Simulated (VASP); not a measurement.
# TlSn (P4/mmm) in VASP: a series of runs, part 2 of 2

VASP 6.6.1.

**3. Single point, PBEsol (strain +0.000 along x and y, -0.030 along z)**

File INCAR:

```
SYSTEM = TlSn
ALGO = Fast
EDIFF = 1E-6
ENCUT = 520
GGA = PS
ISIF = 2
ISMEAR = 0
LASPH = .True.
LCHARG = .True.
LELF = .True.
LREAL = .False.
LVHAR = .True.
LWAVE = .False.
NBANDS = 20
NELM = 100
PREC = Accurate
SIGMA = 0.15
```

File KPOINTS:

```
k-points
0
Gamma
  14 14 12
  0 0 0
```

File POSCAR:

```
TlSn
1.0
    3.6147298654      0.0000000000      0.0000000000
    0.0000000000      3.6147298654      0.0000000000
    0.0000000000      0.0000000000      4.2437500000
Tl Sn
1 1
Direct
    0.0000000000      0.0000000000      0.0000000000
    0.5000000000      0.5000000000      0.5000000000
```

Potentials or basis: VASP PAW PBE potentials, release 64 (Tl_d, Sn_d).

Run with:

```bash
$ cat potpaw_PBE.64/Tl_d/POTCAR potpaw_PBE.64/Sn_d/POTCAR > POTCAR
$ mpirun -np 1 vasp_std > vasp.out
```

OUTCAR:

```text
SYSTEM = TlSn
   EDIFF = 1E-6
   ENCUT = 520
   GGA = PS
   ISIF = 2
   ISMEAR = 0
   LASPH = .True.
   LREAL = .False.
   NELM = 100
   PREC = Accurate

 ion  position               nearest neighbor table
   1  0.000  0.000  0.000-   2 3.32   2 3.32   2 3.32   2 3.32   2 3.32   2 3.32   2 3.32   2 3.32

   2  0.500  0.500  0.500-   1 3.32   1 3.32   1 3.32   1 3.32   1 3.32   1 3.32   1 3.32   1 3.32

  LATTYP: Found a simple tetragonal cell.
 ALAT       =     3.6147298654
 C/A-ratio  =     1.1740158070

  Lattice vectors:

[... 742 lines left out ...]

  FORCE on cell =-STRESS in cart. coord.  units (eV):
  Direction    XX          YY          ZZ          XY          YZ          ZX
  --------------------------------------------------------------------------------------
  -------------------------------------------------------------------------------------
  Total       -0.3104017     -0.3104017      0.0629856      0.0000000      0.0000000      0.0000000
  in kB       -8.9687748     -8.9687748      1.8199124      0.0000000      0.0000000      0.0000000
  external PRESSURE =      -5.3725457 kB  Pullay stress =       0.0000000 kB

 VOLUME and BASIS-vectors are now :
 -----------------------------------------------------------------------------
  energy-cutoff  :      520.00
  volume of cell :       55.45
      direct lattice vectors                 reciprocal lattice vectors
     3.614729865  0.000000000  0.000000000     0.276645846  0.000000000  0.000000000
     0.000000000  3.614729865  0.000000000     0.000000000  0.276645846  0.000000000
     0.000000000  0.000000000  4.243750000     0.000000000  0.000000000  0.235640648

 POSITION                                       TOTAL-FORCE (eV/Angst)
 -----------------------------------------------------------------------------------
      0.00000      0.00000      0.00000         0.000000      0.000000      0.000000
      1.80736      1.80736      2.12188         0.000000      0.000000      0.000000
 -----------------------------------------------------------------------------------
    total drift:                                0.000000      0.000000      0.000000

  FREE ENERGIE OF THE ION-ELECTRON SYSTEM (eV)
  ---------------------------------------------------
  free  energy   TOTEN  =        -6.7966416520 eV

  energy  without entropy=       -6.7850189600  energy(sigma->0) =       -6.79083031
```

OSZICAR:

```text
N       E                     dE             d eps       ncg     rms          rms(c)
DAV:   1     0.199554168456E+03    0.19955E+03   -0.13764E+04 10412   0.173E+03
DAV:   2     0.808431474440E+01   -0.19147E+03   -0.18629E+03 10224   0.440E+02
DAV:   3    -0.649052079053E+01   -0.14575E+02   -0.14439E+02 11628   0.104E+02
DAV:   4    -0.685049821576E+01   -0.35998E+00   -0.35977E+00 11372   0.160E+01
DAV:   5    -0.686088133178E+01   -0.10383E-01   -0.10383E-01 12464   0.289E+00    0.316E+00
RMM:   6    -0.680746012177E+01    0.53421E-01   -0.86769E-02 11056   0.235E+00    0.211E+00
RMM:   7    -0.679749645444E+01    0.99637E-02   -0.44884E-02 11130   0.178E+00    0.742E-01
RMM:   8    -0.679660880044E+01    0.88765E-03   -0.45748E-03 12650   0.588E-01    0.641E-02
RMM:   9    -0.679663585898E+01   -0.27059E-04   -0.73382E-04 14519   0.221E-01    0.432E-02
RMM:  10    -0.679664093380E+01   -0.50748E-05   -0.99871E-05 15657   0.101E-01    0.248E-02
RMM:  11    -0.679664225853E+01   -0.13247E-05   -0.30968E-05 13654   0.468E-02    0.946E-03
RMM:  12    -0.679664165195E+01    0.60657E-06   -0.49800E-06 11037   0.197E-02
   1 F= -.67966417E+01 E0= -.67908303E+01  d E =-.116227E-01
```

Wall time 1.7 min (1 thread of Intel Xeon 6975P-C (Granite Rapids), shared host); peak memory 0.38 GiB.

What came out:

```
Free energy : -6.7966 eV
Pressure    : -0.5 GPa
```

Levels at points of the mesh, in eV from the Fermi level:
| k point | band 12 | band 13 | band 14 | band 15 | band 16 | band 17 |
| --- | --- | --- | --- | --- | --- | --- |
| (0.00, 0.00, 0.00) | -2.57 | -1.37 | 1.44 | 1.44 | 5.12 | 5.94 |
| (0.50, 0.00, 0.00) | -7.19 | 1.60 | 1.80 | 2.17 | 2.74 | 4.17 |
| (0.50, 0.50, 0.00) | -4.72 | -3.31 | -3.31 | 2.60 | 4.75 | 4.75 |
| (0.00, 0.00, 0.50) | -8.08 | 3.47 | 3.47 | 3.69 | 4.42 | 4.91 |
| (0.50, 0.00, 0.50) | -5.66 | -3.89 | -3.66 | 4.38 | 6.88 | 7.17 |
| (0.50, 0.50, 0.50) | -3.97 | -0.96 | -0.96 | -0.21 | -0.21 | 0.06 |

Caveat: the cell differs from its parent crystal (strain +0.000 along x and y, -0.030 along z); the PAW data sets were made with another functional, which shifts forces and pressure a little; spin-orbit coupling is left out, which moves the levels of the heavy elements.

**4. Single point, PBEsol (strain -0.015 along x and y, +0.000 along z)**

File INCAR:

```
SYSTEM = TlSn
PREC = Accurate ; ENCUT = 520
EDIFF = 1E-6 ; ISMEAR = 0
SIGMA = 0.15 ; LREAL = .False.
LASPH = .True. ; NELM = 100
ALGO = Fast ; ISIF = 2
LWAVE = .False. ; LCHARG = .True.
GGA = PS ; LELF = .True.
LVHAR = .True. ; NBANDS = 20
```

File KPOINTS:

```
regular mesh
0
Gamma
  14 14 12
  0 0 0
```

File POSCAR:

```
TlSn
1.0
    3.5605089174      0.0000000000      0.0000000000
    0.0000000000      3.5605089174      0.0000000000
    0.0000000000      0.0000000000      4.3750000000
Tl Sn
1 1
Direct
    0.0000000000      0.0000000000      0.0000000000
    0.5000000000      0.5000000000      0.5000000000
```

Run with:

```bash
$ cat potpaw_PBE.64/Tl_d/POTCAR potpaw_PBE.64/Sn_d/POTCAR > POTCAR
$ mpirun -np 1 vasp_std > vasp.out
```

Wall time 1.7 min (1 thread of Intel Xeon 6975P-C (Granite Rapids), shared host); peak memory 0.38 GiB.

It converged, with:

```
Free energy : -6.8068 eV
Pressure    : -0.5 GPa
```

Stress tensor (GPa, compression positive):
```
-0.78  0.00  0.00
 0.00 -0.78  0.00
 0.00  0.00 -0.05
```

Levels at points of the mesh, in eV from the Fermi level:
| k point | band 10 | band 11 | band 12 | band 13 | band 14 | band 15 | band 16 | band 17 | band 18 | band 19 |
| --- | --- | --- | --- | --- | --- | --- | --- | --- | --- | --- |
| (0.00, 0.00, 0.00) | -11.19 | -10.65 | -2.94 | -1.81 | 1.74 | 1.74 | 5.32 | 6.17 | 8.98 | 9.38 |
| (0.50, 0.00, 0.00) | -11.24 | -7.70 | -7.12 | 1.17 | 1.50 | 1.73 | 2.36 | 4.49 | 6.12 | 7.23 |
| (0.50, 0.50, 0.00) | -11.02 | -5.16 | -4.54 | -3.23 | -3.23 | 2.39 | 4.30 | 4.30 | 4.48 | 7.25 |
| (0.00, 0.00, 0.50) | -11.19 | -8.76 | -8.24 | 3.61 | 3.61 | 3.83 | 4.67 | 5.10 | 5.10 | 6.58 |
| (0.50, 0.00, 0.50) | -11.14 | -6.22 | -5.72 | -3.97 | -3.69 | 4.64 | 7.18 | 7.25 | 7.53 | 9.52 |
| (0.50, 0.50, 0.50) | -11.02 | -4.98 | -3.90 | -1.06 | -1.06 | -0.25 | -0.25 | 0.22 | 0.50 | 13.88 |

Caveat: the cell differs from its parent crystal (strain -0.015 along x and y, +0.000 along z); the PAW data sets were made with another functional, which shifts forces and pressure a little; spin-orbit coupling is left out, which moves the levels of the heavy elements.

**5. Single point, PBEsol (strain +0.000 along x and y, -0.015 along z)**

File INCAR:

```
SYSTEM = TlSn
PREC     = Accurate       ! precision mode
ENCUT    = 520            ! plane-wave cutoff, eV
EDIFF    = 1E-6           ! SCF threshold, eV
ISMEAR   = 0              ! smearing method
SIGMA    = 0.15           ! smearing width, eV
LREAL    = .FALSE.        ! projectors in reciprocal space
LASPH    = .TRUE.         ! aspherical terms in the spheres
NELM     = 100            ! most SCF steps
ALGO     = Fast           ! electronic algorithm
ISIF     = 2              ! what is computed and relaxed
LWAVE    = .FALSE.        ! write WAVECAR
LCHARG   = .TRUE.         ! write CHGCAR
GGA      = PS             ! functional
LELF     = .TRUE.         ! ELF
LVHAR    = .TRUE.       
NBANDS   = 20             ! bands
```

File KPOINTS:

```
regular mesh
0
G
  14 14 12
  0 0 0
```

File POSCAR:

```
TlSn
1.0
    3.6147298654      0.0000000000      0.0000000000
    0.0000000000      3.6147298654      0.0000000000
    0.0000000000      0.0000000000      4.3093750000
Tl Sn
1 1
Direct
    0.0000000000      0.0000000000      0.0000000000
    0.5000000000      0.5000000000      0.5000000000
```

Run with:

```bash
$ cat potpaw_PBE.64/Tl_d/POTCAR potpaw_PBE.64/Sn_d/POTCAR > POTCAR
$ mpirun -np 1 vasp_std > vasp.out
```

It took 90 s on 1 thread of Intel Xeon 6975P-C (Granite Rapids), shared host; peak memory 0.38 GiB.

The run converged. Its results:

```yaml
Free_energy: -6.7963 eV
Pressure: -1.2 GPa
```

Stress tensor (GPa, compression positive):
```
-1.53  0.00  0.00
 0.00 -1.53  0.00
 0.00  0.00 -0.49
```

Levels at points of the mesh, in eV from the Fermi level:
```csv
k point,band 10,band 11,band 12,band 13,band 14,band 15,band 16,band 17,band 18,band 19
"(0.00, 0.00, 0.00)",-11.16,-10.52,-2.75,-1.48,1.53,1.53,5.15,5.99,8.89,9.32
"(0.50, 0.00, 0.00)",-11.21,-7.67,-7.11,1.41,1.67,1.98,2.60,4.21,5.80,6.97
"(0.50, 0.50, 0.00)",-11.01,-5.27,-4.66,-3.22,-3.22,2.49,4.56,4.56,4.62,7.33
"(0.00, 0.00, 0.50)",-11.16,-8.57,-8.05,3.46,3.46,3.65,4.42,4.93,4.93,6.49
"(0.50, 0.00, 0.50)",-11.11,-6.17,-5.66,-3.84,-3.60,4.40,6.90,7.13,7.34,9.26
"(0.50, 0.50, 0.50)",-11.01,-5.04,-3.97,-0.98,-0.98,-0.19,-0.19,0.12,0.46,14.26
```

Caveat: the cell differs from its parent crystal (strain +0.000 along x and y, -0.015 along z); the PAW data sets were made with another functional, which shifts forces and pressure a little; spin-orbit coupling is left out, which moves the levels of the heavy elements.

**6. The runs side by side**

| cell | further INCAR settings | gap on the mesh (eV) | pressure (GPa) |
| --- | --- | --- | --- |
| a = 3.506, b = 3.506, c = 4.506 Å, 2 atoms | ALGO = Fast; EDIFF = 1e-07; NBANDS = 20 | none | -0.4 |
| a = 3.615, b = 3.615, c = 4.244 Å, 2 atoms | ALGO = Fast; EDIFF = 1e-06; NBANDS = 20 | none | -0.5 |
| a = 3.561, b = 3.561, c = 4.375 Å, 2 atoms | ALGO = Fast; EDIFF = 1e-06; NBANDS = 20 | none | -0.5 |
| a = 3.615, b = 3.615, c = 4.309 Å, 2 atoms | ALGO = Fast; EDIFF = 1e-06; NBANDS = 20 | none | -1.2 |

Alike in all rows: task single point; level PBEsol; potentials or basis VASP PAW PBE potentials, release 64 (Tl_d, Sn_d); no spin polarisation; k mesh 14 × 14 × 12; cutoff (eV) 520; smearing gaussian 0.15 eV.

Caveats: the PAW data sets were made with another functional, which shifts forces and pressure a little; spin-orbit coupling is left out, which moves the levels of the heavy elements.

Total energies depend on the potentials used, so only differences within one code and one set of settings carry meaning.
